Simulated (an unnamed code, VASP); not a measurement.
## GaN (P6_3mc) in two plane-wave programs

Aim: how closely do two programs agree when they are given the same cell, functional and k mesh? Of the first pair: The structure shown is the start of the unnamed-code relaxation below; VASP solves that cell, so the two are compared at the walk's first step.

Calculated with the unnamed code; plane waves, with VASP 6.6.1 beside it; r2SCAN.

## Step 1: Starting point

The cell holds 72 atoms: 36 Ga and 36 N. Its edges and angles: a = 9.549 Å, b = 9.549 Å, c = 10.367 Å, α = 90.0°, β = 90.0°, γ = 120.0°.

Structure file:

```
Ga N
1.0
     9.54926    0.00000    0.00000
    -4.77463    8.26990    0.00000
     0.00000    0.00000   10.36716
Ga N
36 36
Direct
  0.22228 0.11113 0.24954
  0.11113 0.22225 0.49956
  0.22228 0.11113 0.74958
  0.11113 0.22225 0.99960
  0.22225 0.44450 0.24954
  0.11104 0.55551 0.49956
  0.22225 0.44450 0.74958
  0.11104 0.55551 0.99960
  0.22217 0.77776 0.24954
  0.11112 0.88889 0.49956
  0.22217 0.77776 0.74958
  0.11112 0.88889 0.99960
  0.55560 0.11113 0.24954
  0.44445 0.22225 0.49956
  0.55560 0.11113 0.74958
  0.44445 0.22225 0.99960
  0.55558 0.44450 0.24954
  0.44447 0.55551 0.49956
  0.55558 0.44450 0.74958
  0.44447 0.55551 0.99960
  0.55559 0.77776 0.24954
  0.44444 0.88889 0.49956
  0.55559 0.77776 0.74958
  0.44444 0.88889 0.99960
  0.88893 0.11113 0.24954
  0.77777 0.22225 0.49956
  0.88893 0.11113 0.74958
  0.77777 0.22225 0.99960
  0.88890 0.44450 0.24954
  0.77779 0.55551 0.49956
  0.88890 0.44450 0.74958
  0.77779 0.55551 0.99960
  0.88892 0.77776 0.24954
  0.77777 0.88889 0.49956
  0.88892 0.77776 0.74958
  0.77777 0.88889 0.99960
  0.22228 0.11113 0.43792
  0.11113 0.22225 0.18790
  0.22228 0.11113 0.93796
  0.11113 0.22225 0.68794
  0.22225 0.44450 0.43792
  0.11104 0.55551 0.18790
  0.22225 0.44450 0.93796
  0.11104 0.55551 0.68794
  0.22217 0.77776 0.43792
  0.11112 0.88889 0.18790
  0.22217 0.77776 0.93796
  0.11112 0.88889 0.68794
  0.55560 0.11113 0.43792
  0.44445 0.22225 0.18790
  0.55560 0.11113 0.93796
  0.44445 0.22225 0.68794
  0.55558 0.44450 0.43792
  0.44447 0.55551 0.18790
  0.55558 0.44450 0.93796
  0.44447 0.55551 0.68794
  0.55559 0.77776 0.43792
  0.44444 0.88889 0.18790
  0.55559 0.77776 0.93796
  0.44444 0.88889 0.68794
  0.88893 0.11113 0.43792
  0.77777 0.22225 0.18790
  0.88893 0.11113 0.93796
  0.77777 0.22225 0.68794
  0.88890 0.44450 0.43792
  0.77779 0.55551 0.18790
  0.88890 0.44450 0.93796
  0.77779 0.55551 0.68794
  0.88892 0.77776 0.43792
  0.77777 0.88889 0.18790
  0.88892 0.77776 0.93796
  0.77777 0.88889 0.68794
```

## Step 2: unnamed code: relaxation, r2SCAN

The unnamed code runs on its default PAW (the set named soft_2) files.

The two programs are compared at the cell with which this relaxation starts, whose forces are those of its first step.

File input.yaml:

```yaml
crystal:
  lattice:
    - [9.5492592266, 0.0, 0.0]
    - [-4.7746296133, 8.2699010776, 0.0]
    - [0.0, 0.0, 10.3671611136]
  atoms:
    - { symbol: Ga, position: [0.2222222222, 0.1111111111, 0.249554212] }
    - { symbol: Ga, position: [0.1111111111, 0.2222222222, 0.499554212] }
    - { symbol: "N", position: [0.2222222222, 0.1111111111, 0.437945788] }
    - { symbol: "N", position: [0.1111111111, 0.2222222222, 0.187945788] }
    - { symbol: Ga, position: [0.2222222222, 0.1111111111, 0.7495542121] }
    - { symbol: Ga, position: [0.1111111111, 0.2222222222, 0.999554212] }
    - { symbol: "N", position: [0.2222222222, 0.1111111111, 0.937945788] }
    - { symbol: "N", position: [0.1111111111, 0.2222222222, 0.6879457879] }
    - { symbol: Ga, position: [0.2222222222, 0.4444444444, 0.249554212] }
    - { symbol: Ga, position: [0.1111111111, 0.5555555556, 0.499554212] }
    - { symbol: "N", position: [0.2222222222, 0.4444444444, 0.437945788] }
    - { symbol: "N", position: [0.1111111111, 0.5555555556, 0.187945788] }
    - { symbol: Ga, position: [0.2222222222, 0.4444444444, 0.7495542121] }
    - { symbol: Ga, position: [0.1111111111, 0.5555555556, 0.999554212] }
    - { symbol: "N", position: [0.2222222222, 0.4444444444, 0.937945788] }
    - { symbol: "N", position: [0.1111111111, 0.5555555556, 0.6879457879] }
    - { symbol: Ga, position: [0.2222222222, 0.7777777778, 0.249554212] }
    - { symbol: Ga, position: [0.1111111111, 0.8888888889, 0.499554212] }
    - { symbol: "N", position: [0.2222222222, 0.7777777778, 0.437945788] }
    - { symbol: "N", position: [0.1111111111, 0.8888888889, 0.187945788] }
    - { symbol: Ga, position: [0.2222222222, 0.7777777778, 0.7495542121] }
    - { symbol: Ga, position: [0.1111111111, 0.8888888889, 0.999554212] }
    - { symbol: "N", position: [0.2222222222, 0.7777777778, 0.937945788] }
    - { symbol: "N", position: [0.1111111111, 0.8888888889, 0.6879457879] }
    - { symbol: Ga, position: [0.5555555556, 0.1111111111, 0.249554212] }
    - { symbol: Ga, position: [0.4444444444, 0.2222222222, 0.499554212] }
    - { symbol: "N", position: [0.5555555556, 0.1111111111, 0.437945788] }
    - { symbol: "N", position: [0.4444444444, 0.2222222222, 0.187945788] }
    - { symbol: Ga, position: [0.5555555556, 0.1111111111, 0.7495542121] }
    - { symbol: Ga, position: [0.4444444444, 0.2222222222, 0.999554212] }
    - { symbol: "N", position: [0.5555555556, 0.1111111111, 0.937945788] }
    - { symbol: "N", position: [0.4444444444, 0.2222222222, 0.6879457879] }
    - { symbol: Ga, position: [0.5555555556, 0.4444444444, 0.249554212] }
    - { symbol: Ga, position: [0.4444444444, 0.5555555556, 0.499554212] }
    - { symbol: "N", position: [0.5555555556, 0.4444444444, 0.437945788] }
    - { symbol: "N", position: [0.4444444444, 0.5555555556, 0.187945788] }
    - { symbol: Ga, position: [0.5555555556, 0.4444444444, 0.7495542121] }
    - { symbol: Ga, position: [0.4444444444, 0.5555555556, 0.999554212] }
    - { symbol: "N", position: [0.5555555556, 0.4444444444, 0.937945788] }
    - { symbol: "N", position: [0.4444444444, 0.5555555556, 0.6879457879] }
    - { symbol: Ga, position: [0.5555555556, 0.7777777778, 0.249554212] }
    - { symbol: Ga, position: [0.4444444444, 0.8888888889, 0.499554212] }
    - { symbol: "N", position: [0.5555555556, 0.7777777778, 0.437945788] }
    - { symbol: "N", position: [0.4444444444, 0.8888888889, 0.187945788] }
    - { symbol: Ga, position: [0.5555555556, 0.7777777778, 0.7495542121] }
    - { symbol: Ga, position: [0.4444444444, 0.8888888889, 0.999554212] }
    - { symbol: "N", position: [0.5555555556, 0.7777777778, 0.937945788] }
    - { symbol: "N", position: [0.4444444444, 0.8888888889, 0.6879457879] }
    - { symbol: Ga, position: [0.8888888889, 0.1111111111, 0.249554212] }
    - { symbol: Ga, position: [0.7777777778, 0.2222222222, 0.499554212] }
    - { symbol: "N", position: [0.8888888889, 0.1111111111, 0.437945788] }
    - { symbol: "N", position: [0.7777777778, 0.2222222222, 0.187945788] }
    - { symbol: Ga, position: [0.8888888889, 0.1111111111, 0.7495542121] }
    - { symbol: Ga, position: [0.7777777778, 0.2222222222, 0.999554212] }
    - { symbol: "N", position: [0.8888888889, 0.1111111111, 0.937945788] }
    - { symbol: "N", position: [0.7777777778, 0.2222222222, 0.6879457879] }
    - { symbol: Ga, position: [0.8888888889, 0.4444444444, 0.249554212] }
    - { symbol: Ga, position: [0.7777777778, 0.5555555556, 0.499554212] }
    - { symbol: "N", position: [0.8888888889, 0.4444444444, 0.437945788] }
    - { symbol: "N", position: [0.7777777778, 0.5555555556, 0.187945788] }
    - { symbol: Ga, position: [0.8888888889, 0.4444444444, 0.7495542121] }
    - { symbol: Ga, position: [0.7777777778, 0.5555555556, 0.999554212] }
    - { symbol: "N", position: [0.8888888889, 0.4444444444, 0.937945788] }
    - { symbol: "N", position: [0.7777777778, 0.5555555556, 0.6879457879] }
    - { symbol: Ga, position: [0.8888888889, 0.7777777778, 0.249554212] }
    - { symbol: Ga, position: [0.7777777778, 0.8888888889, 0.499554212] }
    - { symbol: "N", position: [0.8888888889, 0.7777777778, 0.437945788] }
    - { symbol: "N", position: [0.7777777778, 0.8888888889, 0.187945788] }
    - { symbol: Ga, position: [0.8888888889, 0.7777777778, 0.7495542121] }
    - { symbol: Ga, position: [0.7777777778, 0.8888888889, 0.999554212] }
    - { symbol: "N", position: [0.8888888889, 0.7777777778, 0.937945788] }
    - { symbol: "N", position: [0.7777777778, 0.8888888889, 0.6879457879] }
basis:
  ecutwfc: 500
  xc_grid: 2
hamiltonian:
  xc: r2scan
kpoints:
  mp_grid: { grid: [1, 1, 1] }
scf:
  occupations: { method: fermi_dirac, width: 0.01 }
  max_iter: 100
  lower_state_search: "off"
output:
  forces: true
relax:
  f_tol: 0.015
  max_steps: 60
  escape_saddle: false
checkpoint:
  write: "../pristine.symmetric.run"
  compress: false
  write_wavefunctions: false
  write_every: 100000
```

The run is started by

```
dft run input.yaml --threads 32 --pin off --max-ram 84787MiB --backend cuda --events-out ev --progress --plain --runs-dir out --max-vram 78GiB
```

Numbers of over 12 decimals in the logs are rounded to 6 here.

The program printed:

```text
Engine: dft, aarch64-unknown-linux-gnu
Pseudopotentials: kind: paw
Pseudopotential: Ga, paw, valence charge 13, recommended cutoff 500 eV (meta_gga), Ga.paw
Pseudopotential: N, paw, valence charge 5, recommended cutoff 500 eV (meta_gga), N.paw
Functional definition: r2SCAN
  parameter k0 = 0.174
  parameter k1 = 0.065
  parameter a1 = 4.9479
  exchange = r2scan_x(k0 = k0, k1 = k1, a1 = a1)
  correlation = r2scan_c
device memory: the entry about to start is reckoned to put 3.9 GiB on a device that reports 172.5 GiB free (of which the cap on the GPU budget leaves the run 78.0 GiB)
GPU FFT provider: cuFFT
GPU libraries: cuBLAS 13.8.1, cuFFT 12.4.0, cuSOLVER 12.3.2
GPU matrix products: emulated (plane waves: as basis.precision tells), large ones in fixed point in workspaces of 1.00 GiB
Crystal: 72 atoms, lattice volume = 818.710 Å³
Basis set: ecut = 500 eV, 20899 PW (Γ), exchange–correlation on 144×144×160 points (8 copies of the dense FFT grid, shifted against one another)
Bands: 396, of which v1, the nominal top of the filled ones, is band 324 counted from 1 (323 counted from 0)
Symmetry: 216 space group operations
Space group: P63mc (ITA 186), of the structure as read, at distance tolerance 9.4e-5 Å
k-points: 1
Non-local potential: Ga, projectors of the file, l = 0: 2, l = 1: 2, l = 2: 3, l = 3: 1
Non-local potential: N, projectors of the file, l = 0: 2, l = 1: 2, l = 2: 1
PAW form: soft (Blöchl's): semilocal exchange-correlation on the pseudo side does not see the compensation charge
PAW frozen core: Ga, regenerated for the run's functional (the file was generated under x = pbe(κ = 0.804, μ = 0.219515), c = pbe(β = 0.066725))
PAW frozen core: N, regenerated for the run's functional (the file was generated under x = pbe(κ = 0.804, μ = 0.219515), c = pbe(β = 0.066725))
PAW one-centre angular grid: Ga, 590 points (default); XC on 160 Gauss nodes
PAW one-centre angular grid: N, 302 points (default); XC on 160 Gauss nodes
Initial density: superposition of atomic densities (neutral atoms: chi_scale 0, normalization atom), corrected by the library's trained network
Initial wavefunctions: pseudopotential atomic-orbital guess
GPU buffer pool allocated for 414720 grid points (all kernels)
GPU transforms: local potential: pruned to the plane-wave sphere, on 72×72×75; band sums: pruned to the plane-wave sphere, on 72×72×80
Functional: x = r2scan, c = r2scan; τ floored in thin density (d = 2e-4 eV/Å³)
SCF iter   1: F=-150344.339551 eV  HF=-150343.596853 eV  |Δ(HF+E_count)|=         —  Δρ=1.48e-2  dr2=8.93e-1  dr2_τ=4.00e0  Hψ=1351
preconditioner: auto → Resta (q_TF=auto, 2.624 Å⁻¹)  ε∞=4.5  [insulator: Δε(μ)=2.312 eV  Ē_g=17.558 eV  σ=0.010 eV  W_gap=1.00  n_scr=236 (ndim 8)  ℏωp=33.0 eV  f_vac=0.008  D(μ)=0.00/eV (n_scr^D=0)  ε∞_Penn≈4.5]
SCF iter   2: F=-150344.729659 eV  HF=-150344.791691 eV  |Δ(HF+E_count)|=    1.19e0  Δρ=7.18e-3  dr2=2.64e-1  dr2_τ=4.91e-3  Hψ=791
SCF iter   3: F=-150344.777189 eV  HF=-150344.785725 eV  |Δ(HF+E_count)|=   5.97e-3  Δρ=3.94e-3  dr2=5.35e-2  dr2_τ=3.02e-3  Hψ=657
automatic band count: iteration 3 solves 375 bands in place of 396: the levels show a gap, and the empty bands left out lie too high to hold charge; the band table lists the bands solved (type scf.n_extra_bands for more)
SCF iter   4: F=-150344.785406 eV  HF=-150344.784698 eV  |Δ(HF+E_count)|=   1.03e-3  Δρ=5.51e-4  dr2=1.86e-3  dr2_τ=5.42e-4  Hψ=660
SCF iter   5: F=-150344.785768 eV  HF=-150344.785614 eV  |Δ(HF+E_count)|=   9.16e-4  Δρ=1.92e-4  dr2=1.85e-4  dr2_τ=1.33e-5  Hψ=570
SCF iter   6: F=-150344.785783 eV  HF=-150344.785782 eV  |Δ(HF+E_count)|=   1.68e-4  Δρ=1.97e-5  dr2=2.71e-6  dr2_τ=7.74e-8  Hψ=652
SCF iter   7: F=-150344.785784 eV  HF=-150344.785784 eV  |Δ(HF+E_count)|=   2.52e-6  Δρ=4.99e-6  dr2=2.03e-7  dr2_τ=3.66e-9  Hψ=1026
SCF 1 converged in 7 iterations: F = -150344.785784 eV  dr2 = 2.03e-7
  greatest PAW one-centre occupation: 0.995 electrons in one spin orbital (limit 2), on the Ga atom at site 68 (counted from 0), in its partial waves of l = 2
relax step   1: F+E_penalty+E_count = -150344.78578409 eV  Δ(F+E_penalty+E_count) = +0.000e0 eV  max|allowed force component| = 1.671e-2 eV/Å  Δτ_max = 0.0000 Å  (7 SCF iters, dr2 threshold 5.63e-6 eV, accepted)
device memory: the entry about to start is reckoned to put 3.8 GiB (of the 3.9 GiB reckoned in all, the device holds 0.1 GiB already) on a device that reports 172.3 GiB free (of which the cap on the GPU budget leaves the run 77.9 GiB)
GPU FFT provider: cuFFT
GPU libraries: cuBLAS 13.8.1, cuFFT 12.4.0, cuSOLVER 12.3.2
GPU matrix products: emulated (plane waves: as basis.precision tells), large ones in fixed point in workspaces of 1.00 GiB
Initial density: handed on by an earlier stage of this run
Initial wavefunctions: those handed on with the density
GPU buffer pool allocated for 414720 grid points (all kernels)
GPU transforms: local potential: pruned to the plane-wave sphere, on 72×72×75; band sums: pruned to the plane-wave sphere, on 72×72×80
iter 1 solved again at ethr=1.66e-9 eV; its pass at ethr=3.10e-3 eV (dr2=1.07e-5 eV) is discarded
SCF iter   1: F=-150344.785995 eV  HF=-150344.785987 eV  |Δ(HF+E_count)|=         —  Δρ=5.33e-5  dr2=1.09e-5  dr2_τ=4.66e-5  Hψ=982
automatic band count: iteration 1 solves 375 bands in place of 396: the levels show a gap, and the empty bands left out lie too high to hold charge; the band table lists the bands solved (type scf.n_extra_bands for more)
preconditioner: auto → Resta (q_TF=auto, 2.624 Å⁻¹)  ε∞=4.9  [insulator: Δε(μ)=2.320 eV  Ē_g=16.695 eV  σ=0.010 eV  W_gap=1.00  n_scr=236 (ndim 8)  ℏωp=33.0 eV  f_vac=0.013  D(μ)=0.00/eV (n_scr^D=0)  ε∞_Penn≈4.9]
SCF iter   2: F=-150344.785998 eV  HF=-150344.785999 eV  |Δ(HF+E_count)|=   1.16e-5  Δρ=2.74e-5  dr2=3.07e-6  dr2_τ=5.77e-8  Hψ=650
SCF iter   3: F=-150344.785999 eV  HF=-150344.785999 eV  |Δ(HF+E_count)|=   2.18e-7  Δρ=4.74e-6  dr2=1.19e-7  dr2_τ=1.38e-8  Hψ=643
SCF iter   4: F=-150344.785999 eV  HF=-150344.785999 eV  |Δ(HF+E_count)|=   1.12e-7  Δρ=2.05e-6  dr2=2.16e-8  dr2_τ=9.94e-10  Hψ=1083
SCF 2 converged in 4 iterations: F = -150344.785999 eV  dr2 = 2.16e-8
relax step   2: F+E_penalty+E_count = -150344.78599891 eV  Δ(F+E_penalty+E_count) = -2.148e-4 eV  max|allowed force component| = 1.164e-2 eV/Å  Δτ_max = 0.0002 Å  (4 SCF iters, accepted)
device memory: the entry about to start is reckoned to put 3.8 GiB (of the 3.9 GiB reckoned in all, the device holds 0.1 GiB already) on a device that reports 172.4 GiB free (of which the cap on the GPU budget leaves the run 77.9 GiB)
GPU FFT provider: cuFFT
GPU libraries: cuBLAS 13.8.1, cuFFT 12.4.0, cuSOLVER 12.3.2
GPU matrix products: emulated (plane waves: as basis.precision tells), large ones in fixed point in workspaces of 1.00 GiB
GPU buffer pool allocated for 414720 grid points (all kernels)
GPU transforms: local potential: pruned to the plane-wave sphere, on 72×72×75; band sums: pruned to the plane-wave sphere, on 72×72×80
iter 1 solved again at ethr=3.37e-12 eV; its pass at ethr=3.10e-3 eV (dr2=2.18e-8 eV) is discarded
SCF iter   1: F=-150344.785999 eV  HF=-150344.785999 eV  |Δ(HF+E_count)|=         —  Δρ=2.05e-6  dr2=2.16e-8  dr2_τ=9.98e-10  Hψ=1561
preconditioner: auto → Resta (q_TF=auto, 2.624 Å⁻¹)  ε∞=4.6  [insulator: Δε(μ)=2.320 eV  Ē_g=17.445 eV  σ=0.010 eV  W_gap=1.00  n_scr=236 (ndim 8)  ℏωp=33.0 eV  f_vac=0.013  D(μ)=0.00/eV (n_scr^D=0)  ε∞_Penn≈4.6]
SCF iter   2: F=-150344.785999 eV  HF=-150344.785999 eV  |Δ(HF+E_count)|=   3.32e-9  Δρ=1.25e-6  dr2=8.63e-9  dr2_τ=2.53e-10  Hψ=1032
SCF 3 converged in 2 iterations: F = -150344.785999 eV  dr2 = 8.63e-9
SCF converged after 2 iterations
Free energy (F): -150344.785999 eV
Harris-Foulkes:  -150344.785999 eV  (|F-HF|=3.93e-9)
Internal energy: -150344.785999 eV  (E = F + TS)
E sigma→0 (E₀):  -150344.785999 eV
Fermi energy:    10.725641 eV
--- Per-component energies (eV) ---
  E_band       = -512.863525
  E_kinetic    = 8916.189569
  E_local      = -70302.842327  (includes V_loc(G=0)·N_el)
  E_nonlocal   = 17159.609418
  E_hartree    = 32456.315963
  E_xc         = -4381.625744
  E_vxc        = -5167.134178  (∫ρ·V_xc dr)
  E_paw        = -76960.500262  (= ΣΔE_a)
  E_vpaw       = -16313.006336  (= ΣTr[D̂ρ^β])
  E_aug_tail   = -0.000809  (compensation charges beyond the density's cutoff)
  E_vtau       = 281.689702  (kinetic-family band-sum trace: ∫τ·v_τ [+ j·A + Jᵃ·Aᵃ] dr)
  E_ewald      = -57207.356966
  E_core_change = -24.574840  (= ΣΔE_core)
  E_smearing   = -0.000000  (= −TS)
  E_closure    = 0.000000  (closes the sum)
  Σ components = -150344.785999   (vs F -150344.785999, Δ=0.00e0)
--- Forces (eV/Å), atoms counted from 1 ---
  atom   1  Ga     0.00000000     0.00000000     0.01168344
  atom   2  Ga    -0.00000000     0.00000000     0.01168344
  atom   3  N      0.00000000    -0.00000000    -0.01162320
  atom   4  N     -0.00000000    -0.00000000    -0.01162320
  atom   5  Ga    -0.00000000     0.00000000     0.01168344
  atom   6  Ga    -0.00000000    -0.00000000     0.01168344
  [... 66 more lines of this table ...]
  max |Σ_I F_I| component: 2.17e-3 eV/Å
--- Relaxed structure (2 steps of the walk, 2 accepted, 0 SCFs on fresh bases) ---
  F+E_penalty+E_count = -150344.78599891 eV   max|allowed force component| = 1.164e-2 eV/Å
  atoms:
    - { symbol: Ga, position: [0.222222, 0.111111, 0.249574] }
    - { symbol: Ga, position: [0.111111, 0.222222, 0.499574] }
    - { symbol: N, position: [0.222222, 0.111111, 0.437926] }
    - { symbol: N, position: [0.111111, 0.222222, 0.187926] }
    - { symbol: Ga, position: [0.222222, 0.111111, 0.749574] }
    - { symbol: Ga, position: [0.111111, 0.222222, 0.999574] }
  [... 66 more lines of this table ...]
```

The job ended after 1.7 s (1 × NVIDIA GB200 (shared by up to 2 runs) with 32 threads of Arm Neoverse V2, shared host; peak memory 1.3 GiB).

[end of part 1 of 2]

[Lines on the potential files, build, host, timing and source positions are cut from VASP's logs without a mark.]

[Logs are printed without paths, hosts, clocks, repeated set-up lines and the standing remarks that a program may print on its own settings, such as how far it seeks lower states.]

[Hosts, paths, dates, database ids (printed as entryN), source tags and the programs' standing remarks are cut or masked in the printed files.]

[VASP runs that did not converge can be left out without a line of their own.]
